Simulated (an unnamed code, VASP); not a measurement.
# HfO2: VASP beside the unnamed code

Aim: how closely do two programs agree when they are given the same cell, functional and k mesh?

Method: plane waves, with VASP 6.6.1 beside it; single point at PBEsol, in the unnamed code.

## 1. The starting structure

The cell holds 48 atoms: 16 Hf and 32 O. Cell: a = 9.447 Å, b = 8.418 Å, c = 9.447 Å, α = 110.8°, β = 113.9°, γ = 108.2°. It derives from HfO2.

## 2. VASP: single point, PBEsol

A single point gives forces, pressure and levels at one fixed geometry, so differences don't come from the geometry; what else differs is listed under the comparison.

Lines of VASP's logs that name or quote its potential files are left out.

Input file INCAR:

```
SYSTEM = HfO2
PREC = Normal
ENCUT = 400
EDIFF = 1E-05
NELM = 120
ISMEAR = 0
SIGMA = 0.05
LREAL = Auto
ALGO = Fast
GGA = PS
NBANDS = 168
LASPH = .TRUE.
LORBIT = 11
LWAVE = .FALSE.
LCHARG = .FALSE.
KPAR = 4
NCORE = 2
```

Input file POSCAR:

```
HfO2
1.0
   -5.9673531372      5.1550931106      5.2013982453
    4.2103679982     -5.1550931106      5.1530429201
    5.9673531372      5.1550931106     -5.2013982453
Hf O
16 32
Direct
    0.5818768184      0.4923264218      0.3670382719
    0.0818768185      0.9923264218      0.3670382719
    0.0818768184      0.4923264218      0.8670382719
    0.5818768185      0.9923264218      0.8670382720
    0.8747118502      0.7576735782      0.8395503966
    0.3747118502      0.2576735782      0.8395503966
    0.3747118502      0.7576735782      0.3395503967
    0.8747118502      0.2576735782      0.3395503967
    0.4181231815      0.5076735782      0.6329617280
    0.9181231816      0.0076735782      0.6329617280
    0.9181231816      0.5076735782      0.1329617280
    0.4181231815      0.0076735782      0.1329617280
    0.1252881499      0.2423264218      0.1604496034
    0.6252881498      0.7423264218      0.1604496033
    0.6252881498      0.2423264218      0.6604496033
    0.1252881498      0.7423264218      0.6604496033
    0.5048688138      0.4563200201      0.1176422928
    0.0048688139      0.9563200201      0.1176422928
    0.0048688139      0.4563200201      0.6176422929
    0.5048688139      0.9563200201      0.6176422928
    0.6613222727      0.7936799799      0.7985487937
    0.1613222728      0.2936799799      0.7985487938
    0.1613222727      0.7936799799      0.2985487938
    0.6613222727      0.2936799799      0.2985487938
    0.4951311862      0.5436799799      0.8823577072
    0.9951311862      0.0436799799      0.8823577072
    0.9951311862      0.5436799799      0.3823577071
    0.4951311861      0.0436799799      0.3823577071
    0.3386777272      0.2063200201      0.2014512063
    0.8386777272      0.7063200201      0.2014512062
    0.8386777273      0.2063200201      0.7014512063
    0.3386777272      0.7063200201      0.7014512062
    0.8616918761      0.7143103303      0.5947293403
    0.3616918761      0.2143103304      0.5947293403
    0.3616918761      0.7143103303      0.0947293404
    0.8616918761      0.2143103303      0.0947293403
    0.3804190100      0.5356896696      0.3973815458
    0.8804190100      0.0356896697      0.3973815458
    0.8804190100      0.5356896696      0.8973815457
    0.3804190100      0.0356896697      0.8973815458
    0.1383081239      0.2856896697      0.4052706597
    0.6383081239      0.7856896697      0.4052706597
    0.6383081239      0.2856896696      0.9052706596
    0.1383081239      0.7856896697      0.9052706596
    0.6195809900      0.4643103303      0.6026184542
    0.1195809900      0.9643103304      0.6026184542
    0.1195809900      0.4643103303      0.1026184543
    0.6195809900      0.9643103303      0.1026184542
```

Input file KPOINTS:

```
Automatic mesh
0
Gamma
2 2 2
0 0 0
```

PAW data sets: Hf and O (PBE family, release 64).

Run with:

```console
mpirun -np 8 vasp_std
```

Numbers of over 12 decimals in the logs are rounded to 6 here.

The log of the run:

```text
[banner, memory and clock lines left out]
running    8 mpi-ranks, on    1 nodes
[...]
|                                                                             |
|               ----> ADVICE to this user running VASP <----                  |
|                                                                             |
|     You enforced a specific xc type in the INCAR file but a different       |
|     [... a line on the potential file left out ...]
|     I HOPE YOU KNOW WHAT YOU ARE DOING!                                     |
|                                                                             |

 LDA part: xc-table for (Slater+PW92), standard interpolation
 POSCAR, INCAR and KPOINTS ok, starting setup
[...]
entering main loop
       N       E                     dE             d eps       ncg     rms          rms(c)
DAV:   1     0.122192207264E+04    0.12219E+04   -0.11478E+05  2016   0.116E+03
DAV:   2    -0.480361286218E+03   -0.17023E+04   -0.16403E+04  2488   0.286E+02
DAV:   3    -0.587462147936E+03   -0.10710E+03   -0.10638E+03  2472   0.771E+01
DAV:   4    -0.589218441985E+03   -0.17563E+01   -0.17507E+01  2520   0.100E+01
[...]
RMM:  13    -0.511035506188E+03    0.19000E-04   -0.11840E-03  2609   0.623E-02    0.319E-02
RMM:  14    -0.511035533352E+03   -0.27164E-04   -0.34872E-04  2550   0.315E-02    0.211E-02
RMM:  15    -0.511035536158E+03   -0.28060E-05   -0.76400E-05  2082   0.146E-02
   1 F= -.51103554E+03 E0= -.51103554E+03  d E =-.432808E-13
```

Parts of OUTCAR (step 2):

```text
  Total      -20.1785035    -20.0530504    -18.7767506      0.0000000      0.0000000      0.2401119
  in kB      -59.5574471    -59.1871688    -55.4201322      0.0000000      0.0000000      0.7086974
  external PRESSURE =     -58.0549160 kB  Pullay stress =       0.0000000 kB

 POSITION                                       TOTAL-FORCE (eV/Angst)
 -----------------------------------------------------------------------------------
      0.79086      2.35376      3.65444        -0.010069     -0.005758     -0.007630
      5.87972     -2.80134      3.63026        -0.010069     -0.005758     -0.007630
      6.75821      2.35376     -1.54696        -0.010069     -0.005758     -0.007630
      5.87972      2.35376      3.63026        -0.010069     -0.005758     -0.007630
      2.98026      4.93130      4.08721         0.010069     -0.005758      0.007630
      3.85876      4.93130     -1.09001         0.010069     -0.005758      0.007630
      2.98026     -0.22379      4.08721         0.010069     -0.005758      0.007630
     -2.10860      4.93130      4.11139         0.010069     -0.005758      0.007630
      3.41951      2.80134      1.49860         0.010069      0.005758      0.007630
     -1.66935      7.95643      1.52278         0.010069      0.005758      0.007630
     -2.54784      2.80134      6.70000         0.010069      0.005758      0.007630
     -1.66935      2.80134      1.52278         0.010069      0.005758      0.007630
      1.23010      0.22379      1.06583        -0.010069      0.005758     -0.007630
      0.35161      0.22379      6.24305        -0.010069      0.005758     -0.007630
[...]
-----------------------------------------------------------------------------------
    total drift:                               -0.000016     -0.000000      0.000006

  FREE ENERGIE OF THE ION-ELECTRON SYSTEM (eV)
  ---------------------------------------------------
  free  energy   TOTEN  =      -511.0355361579 eV

  energy  without entropy=     -511.0355361579  energy(sigma->0) =     -511.03553616

[... 1 further part left out ...]
```

The run ends at a pressure of -5.81 GPa, with forces up to 0.036 eV/Å.

## 3. The unnamed code: single point, PBEsol

The unnamed code runs on its default PAW (the set named soft_2) files.

The same cell, functional, mesh and smearing now go to the unnamed code, which takes its cutoff from its data sets.

Input file input.yaml:

```yaml
crystal:
  lattice:
    - [-5.9673531372, 5.1550931106, 5.2013982453]
    - [4.2103679982, -5.1550931106, 5.1530429201]
    - [5.9673531372, 5.1550931106, -5.2013982453]
  atoms:
    - { symbol: Hf, position: [0.5818768184, 0.4923264218, 0.3670382719] }
    - { symbol: Hf, position: [0.0818768185, 0.9923264218, 0.3670382719] }
    - { symbol: Hf, position: [0.0818768184, 0.4923264218, 0.8670382719] }
    - { symbol: Hf, position: [0.5818768185, 0.9923264218, 0.867038272] }
    - { symbol: Hf, position: [0.8747118502, 0.7576735782, 0.8395503966] }
    - { symbol: Hf, position: [0.3747118502, 0.2576735782, 0.8395503966] }
    - { symbol: Hf, position: [0.3747118502, 0.7576735782, 0.3395503967] }
    - { symbol: Hf, position: [0.8747118502, 0.2576735782, 0.3395503967] }
    - { symbol: Hf, position: [0.4181231815, 0.5076735782, 0.632961728] }
    - { symbol: Hf, position: [0.9181231816, 0.0076735782, 0.632961728] }
    - { symbol: Hf, position: [0.9181231816, 0.5076735782, 0.132961728] }
    - { symbol: Hf, position: [0.4181231815, 0.0076735782, 0.132961728] }
    - { symbol: Hf, position: [0.1252881499, 0.2423264218, 0.1604496034] }
    - { symbol: Hf, position: [0.6252881498, 0.7423264218, 0.1604496033] }
    - { symbol: Hf, position: [0.6252881498, 0.2423264218, 0.6604496033] }
    - { symbol: Hf, position: [0.1252881498, 0.7423264218, 0.6604496033] }
    - { symbol: O, position: [0.5048688138, 0.4563200201, 0.1176422928] }
    - { symbol: O, position: [0.0048688139, 0.9563200201, 0.1176422928] }
    - { symbol: O, position: [0.0048688139, 0.4563200201, 0.6176422929] }
    - { symbol: O, position: [0.5048688139, 0.9563200201, 0.6176422928] }
    - { symbol: O, position: [0.6613222727, 0.7936799799, 0.7985487937] }
    - { symbol: O, position: [0.1613222728, 0.2936799799, 0.7985487938] }
    - { symbol: O, position: [0.1613222727, 0.7936799799, 0.2985487938] }
    - { symbol: O, position: [0.6613222727, 0.2936799799, 0.2985487938] }
    - { symbol: O, position: [0.4951311862, 0.5436799799, 0.8823577072] }
    - { symbol: O, position: [0.9951311862, 0.0436799799, 0.8823577072] }
    - { symbol: O, position: [0.9951311862, 0.5436799799, 0.3823577071] }
    - { symbol: O, position: [0.4951311861, 0.0436799799, 0.3823577071] }
    - { symbol: O, position: [0.3386777272, 0.2063200201, 0.2014512063] }
    - { symbol: O, position: [0.8386777272, 0.7063200201, 0.2014512062] }
    - { symbol: O, position: [0.8386777273, 0.2063200201, 0.7014512063] }
    - { symbol: O, position: [0.3386777272, 0.7063200201, 0.7014512062] }
    - { symbol: O, position: [0.8616918761, 0.7143103303, 0.5947293403] }
    - { symbol: O, position: [0.3616918761, 0.2143103304, 0.5947293403] }
    - { symbol: O, position: [0.3616918761, 0.7143103303, 0.0947293404] }
    - { symbol: O, position: [0.8616918761, 0.2143103303, 0.0947293403] }
    - { symbol: O, position: [0.38041901, 0.5356896696, 0.3973815458] }
    - { symbol: O, position: [0.88041901, 0.0356896697, 0.3973815458] }
    - { symbol: O, position: [0.88041901, 0.5356896696, 0.8973815457] }
    - { symbol: O, position: [0.38041901, 0.0356896697, 0.8973815458] }
    - { symbol: O, position: [0.1383081239, 0.2856896697, 0.4052706597] }
    - { symbol: O, position: [0.6383081239, 0.7856896697, 0.4052706597] }
    - { symbol: O, position: [0.6383081239, 0.2856896696, 0.9052706596] }
    - { symbol: O, position: [0.1383081239, 0.7856896697, 0.9052706596] }
    - { symbol: O, position: [0.61958099, 0.4643103303, 0.6026184542] }
    - { symbol: O, position: [0.11958099, 0.9643103304, 0.6026184542] }
    - { symbol: O, position: [0.11958099, 0.4643103303, 0.1026184543] }
    - { symbol: O, position: [0.61958099, 0.9643103303, 0.1026184542] }
hamiltonian:
  xc: pbesol
  pseudopotentials: { kind: paw }
kpoints:
  mp_grid: { grid: [2, 2, 2] }
scf:
  occupations: { method: gaussian, width: 0.05 }
  n_extra_bands: 16
output:
  forces: true
  stress: true
  eigenvalues: true
```

Run with:

```console
dft run input.yaml --threads 8 --pin off --max-ram 18432MiB --backend cpu --events-out ev --progress --plain --runs-dir out
```

The log of the run:

```text
scf.n_extra_bands = 16 over 304 filled bands (N_el = 608.0): the run solves 320 bands
Engine: dft, aarch64-unknown-linux-gnu
Pseudopotentials: kind: paw
Pseudopotential: Hf, paw, valence charge 26, recommended cutoff 420 eV (normal), Hf.paw
Pseudopotential: O, paw, valence charge 6, recommended cutoff 420 eV (normal), O.paw
Functional definition: PBEsol
  exchange = pbesol_x
  correlation = pbesol_c
Crystal: 48 atoms, lattice volume = 542.830 Å³
Basis set: ecut = 420 eV, 10581 PW (Γ), exchange–correlation on 128×120×128 points (8 copies of the dense FFT grid, shifted against one another)
Bands: 320, of which v1, the nominal top of the filled ones, is band 304 counted from 1 (303 counted from 0)
Symmetry: 16 space group operations
Space group: P21/c (ITA 14), of the structure as read, at distance tolerance 8.2e-5 Å
k-points: 6 of 8
Non-local potential: Hf, projectors of the file, l = 0: 3, l = 1: 2, l = 2: 2, l = 3: 3
Non-local potential: O, projectors of the file, l = 0: 2, l = 1: 2, l = 2: 1
PAW form: soft (Blöchl's): semilocal exchange-correlation on the pseudo side does not see the compensation charge
PAW frozen core: Hf, regenerated for the run's functional, and the local potential with it (the file was generated under x = pbe(κ = 0.804, μ = 0.219515), c = pbe(β = 0.066725))
PAW frozen core: O, regenerated for the run's functional, and the local potential with it (the file was generated under x = pbe(κ = 0.804, μ = 0.219515), c = pbe(β = 0.066725))
PAW one-centre angular grid: Hf, 590 points (default); XC on 64 Gauss nodes
PAW one-centre angular grid: O, 110 points (default); XC on 64 Gauss nodes
Initial density: superposition of atomic densities (neutral atoms: chi_scale 0, normalization atom), corrected by the library's trained network
Initial wavefunctions: pseudopotential atomic-orbital guess
Functional: x = pbesol(κ = 0.804, μ = 0.123457), c = pbesol(β = 0.046)
SCF iter   1: F=—  HF=-267604.935753 eV  |F-HF|=—  |Δ(HF+E_count)|=         —  Δρ=1.89e-2  dr2=1.57e0  ethr=1.77e-3  ⟨swp⟩=4.8  Hψ=6512  notcnv=0
preconditioner: auto → Resta (q_TF=auto, 2.780 Å⁻¹)  ε∞=6.4  [insulator: Δε(μ)=3.756 eV  Ē_g=16.388 eV  σ=0.050 eV  W_gap=1.00  n_scr=202 (ndim 8)  ℏωp=38.3 eV  f_vac=0.074  D(μ)=0.00/eV (n_scr^D=0)  ε∞_Penn≈6.4]
SCF iter   2: F=—  HF=-267604.536494 eV  |F-HF|=—  |Δ(HF+E_count)|=   3.99e-1  Δρ=2.85e-3  dr2=1.63e-2  ethr=2.58e-4  ⟨swp⟩=2.0  Hψ=3870  notcnv=0  defer=56
SCF iter   3: F=—  HF=-267604.538484 eV  |F-HF|=—  |Δ(HF+E_count)|=   1.99e-3  Δρ=1.54e-3  dr2=6.51e-3  ethr=2.68e-6  ⟨swp⟩=2.0  Hψ=3190  notcnv=0  defer=56
SCF iter   4: F=—  HF=-267604.541005 eV  |F-HF|=—  |Δ(HF+E_count)|=   2.52e-3  Δρ=7.62e-4  dr2=2.09e-3  ethr=1.07e-6  ⟨swp⟩=2.0  Hψ=3332  notcnv=0  defer=56
SCF iter   5: F=—  HF=-267604.540057 eV  |F-HF|=—  |Δ(HF+E_count)|=   9.47e-4  Δρ=2.05e-4  dr2=2.12e-4  ethr=3.43e-7  ⟨swp⟩=2.0  Hψ=3096  notcnv=0  defer=56
SCF iter   6: F=—  HF=-267604.539968 eV  |F-HF|=—  |Δ(HF+E_count)|=   8.91e-5  Δρ=4.18e-5  dr2=1.12e-5  ethr=3.48e-8  ⟨swp⟩=2.0  Hψ=3686  notcnv=0  defer=56
SCF iter   7: F=—  HF=-267604.539275 eV  |F-HF|=—  |Δ(HF+E_count)|=   6.93e-4  Δρ=3.78e-5  dr2=6.55e-6  ethr=1.84e-9  ⟨swp⟩=2.0  Hψ=3688  notcnv=0  defer=56
SCF iter   8: F=—  HF=-267604.539275 eV  |F-HF|=—  |Δ(HF+E_count)|=   9.21e-7  Δρ=5.33e-6  dr2=2.11e-7  ethr=1.08e-9  ⟨swp⟩=2.0  Hψ=3304  notcnv=0  defer=56
SCF iter   9: F=-267604.539275 eV  HF=-267604.539275 eV  |F-HF|=5.53e-9  |Δ(HF+E_count)|=   1.55e-7  Δρ=2.34e-6  dr2=4.47e-8  ethr=1.64e-11  ⟨swp⟩=9.2  Hψ=7937  notcnv=0
SCF 1 converged in 9 iterations: F = -267604.539275 eV  dr2 = 4.47e-8
  greatest PAW one-centre occupation: 0.999 electrons in one spin orbital (limit 2), on the Hf atom at site 3 (counted from 0), in its partial waves of l = 3
SCF converged after 9 iterations
Free energy (F): -267604.539275 eV
Harris-Foulkes:  -267604.539275 eV  (|F-HF|=5.53e-9)
Internal energy: -267604.539275 eV  (E = F + TS)
E sigma→0 (E₀):  -267604.539275 eV
Fermi energy:    16.367642 eV
--- Per-component energies (eV) ---
  E_band       = 214.733854
  E_kinetic    = 12367.634499
  E_local      = -97671.166091  (includes V_loc(G=0)·N_el)
  E_nonlocal   = -18244.744097
  E_hartree    = 44717.038124
  E_xc         = -7101.673266
  E_vxc        = -7258.013350  (∫ρ·V_xc dr)
  E_paw        = -113794.334819  (= ΣΔE_a)
  E_vpaw       = 21586.838250  (= ΣTr[D̂ρ^β])
  E_aug_tail   = 0.079291  (compensation charges beyond the density's cutoff)
  E_ewald      = -87898.519596
  E_core_change = 21.146678  (= ΣΔE_core)
  E_smearing   = -0.000000  (= −TS)
  E_closure    = 0.000000  (closes the sum)
  Σ components = -267604.539275   (vs F -267604.539275, Δ=0.00e0)
--- Forces (eV/Å), atoms counted from 1 ---
  atom   1  Hf    -0.01086918     0.03491831     0.08054544
  atom   2  Hf    -0.01086918     0.03491831     0.08054544
  atom   3  Hf    -0.01086918     0.03491831     0.08054544
  atom   4  Hf    -0.01086918     0.03491831     0.08054544
  atom   5  Hf     0.01086918     0.03491831    -0.08054544
  atom   6  Hf     0.01086918     0.03491831    -0.08054544
  atom   7  Hf     0.01086918     0.03491831    -0.08054544
  atom   8  Hf     0.01086918     0.03491831    -0.08054544
  atom   9  Hf     0.01086918    -0.03491831    -0.08054544
  atom  10  Hf     0.01086918    -0.03491831    -0.08054544
  atom  11  Hf     0.01086918    -0.03491831    -0.08054544
  atom  12  Hf     0.01086918    -0.03491831    -0.08054544
  atom  13  Hf    -0.01086918    -0.03491831     0.08054544
  atom  14  Hf    -0.01086918    -0.03491831     0.08054544
  atom  15  Hf    -0.01086918    -0.03491831     0.08054544
  atom  16  Hf    -0.01086918    -0.03491831     0.08054544
  atom  17  O     -0.00785728    -0.00115111    -0.07448777
  atom  18  O     -0.00785728    -0.00115111    -0.07448777
  atom  19  O     -0.00785728    -0.00115111    -0.07448777
  atom  20  O     -0.00785728    -0.00115111    -0.07448777
  atom  21  O      0.00785728    -0.00115111     0.07448777
  atom  22  O      0.00785728    -0.00115111     0.07448777
  atom  23  O      0.00785728    -0.00115111     0.07448777
  atom  24  O      0.00785728    -0.00115111     0.07448777
[...]
atom  41  O      0.03746720    -0.00236711     0.02953046
  atom  42  O      0.03746720    -0.00236711     0.02953046
  atom  43  O      0.03746720    -0.00236711     0.02953046
  atom  44  O      0.03746720    -0.00236711     0.02953046
  atom  45  O     -0.03746720    -0.00236711    -0.02953046
  atom  46  O     -0.03746720    -0.00236711    -0.02953046
  atom  47  O     -0.03746720    -0.00236711    -0.02953046
  atom  48  O     -0.03746720    -0.00236711    -0.02953046
  max |Σ_I F_I| component: 2.08e-17 eV/Å
--- Stress (GPa, compression-positive) ---
        2.556304      -0.000000       0.353184
       -0.000000       2.621136      -0.000000
        0.353184      -0.000000       3.312585
  P = ⅓ Tr σ = 2.8300 GPa (28.300 kbar)
--- Band table (eV; the first three rows and the last of 6) ---
  k-point 0: bands = [... 300 lower, 13.8530, 13.8530, 14.1868, 14.3847, 18.7158, 18.7158, 18.8859, 19.0412, ... 12 higher]
  k-point 1: bands = [... 300 lower, 13.9078, 13.9078, 14.0697, 14.0697, 18.8047, 18.8047, 18.8382, 18.8382, ... 12 higher]
  k-point 2: bands = [... 300 lower, 13.9426, 13.9426, 14.2475, 14.2475, 18.6238, 18.6238, 19.0552, 19.0552, ... 12 higher]
  k-point 5: bands = [... 300 lower, 13.9164, 13.9164, 13.9385, 14.2862, 18.3506, 18.8331, 18.8331, 19.0933, ... 12 higher]
```

Run time: 26 s. Hardware: 8 threads of Arm Neoverse N1, shared host; peak memory 4.7 GiB.

Reading the cycles: dr2 is the Hartree energy of the density residual (eV), the measure of convergence; HF is the Harris–Foulkes estimate of the energy, which meets the free energy F at convergence.

The run ends at a pressure of 2.83 GPa, with forces up to 0.088 eV/Å.

## 4. Differences

Known differences besides the potentials themselves: the data sets hold 608 valence electrons in the unnamed code (default PAW (the set named soft_2) files) and 256 in VASP; the cutoff is 420 eV in the unnamed code and 400 eV in VASP (PREC = Normal, projectors in real space); the unnamed code makes its cores anew for this functional, VASP keeps those of its PBE data sets. Total energies have different zeros and are not compared.

Compared:

| quantity | unnamed code | VASP | difference |
| --- | --- | --- | --- |
| pressure (GPa) | 2.83 | -5.81 | +8.64 |
| pressure without the unnamed code's Pulay correction (GPa) | 1.97 | -5.81 | +7.78 |
| gap on the k mesh (eV) | 3.966 | 3.893 | +0.072 |

At this near-relaxed geometry the largest component of a force difference is 88 meV/Å. A gap on the mesh is an upper bound, since the band edges may lie between its points; neither run holds spin-orbit coupling, which can move the band edges of a compound of Hf. The unnamed code's pressure holds a Pulay correction of 0.86 GPa; VASP's holds none.

## 5. Other set-ups

Further runs change the set-up of one program: the unnamed code's method, potentials or start, or VASP's data sets, cutoff or form of LDA. The table gives the unnamed code less VASP for each quantity, since a change that brings one quantity closer may part another.

| run | r.m.s. force difference (meV/Å) | pressure (GPa) | gap on the k mesh (eV) | pressure without the unnamed code's Pulay correction (GPa) |
| --- | --- | --- | --- | --- |
| as above | 40 | 8.6 | 0.072 | 7.8 |
| cores kept as stored | 40 | 8.7 | 0.072 | 7.8 |
| unnamed code's larger PAW set (cutoff 900 eV) | 41 | 8.7 | 0.070 | 8.7 |
| norm-conserving potentials (cutoff 1143 eV) | 47 | 5.5 | 0.084 |  |

Wall times of the further runs, in the table's order: the unnamed code 26 s, the unnamed code 1.8 min and the unnamed code 70 s, on 8 threads of Arm Neoverse N1, shared host.

## 6. What came out

| Item | Value |
| --- | --- |
| r.m.s. force difference (single point, PBEsol) | 40 meV/Å |
| difference in pressure (single point, PBEsol) | 8.6 GPa |
| difference in gap on the k mesh (single point, PBEsol) | 0.072 eV |

**Reading.** The difference in pressure is 8.6 GPa (single point, PBEsol), beyond the 1 GPa picked in this series as the mark of a large difference. By the marks of this series, far apart in the single point, PBEsol pair: the r.m.s. force difference, 40 meV/Å and the difference in pressure, 8.6 GPa. Single point, PBEsol, norm-conserving potentials (cutoff 1143 eV): the difference in pressure goes from 8.6 to 5.5 GPa. Such differences can come from data sets, numerical settings and the points named under the comparisons, not from the functional's error against experiment.

[Lines on the potential files, build, host, timing and source positions are cut from VASP's logs without a mark.]

[Logs are printed without paths, hosts, clocks, repeated set-up lines and the standing remarks that a program may print on its own settings, such as how far it seeks lower states.]

[Hosts, paths, dates, database ids (printed as entryN), source tags and the programs' standing remarks are cut or masked in the printed files.]
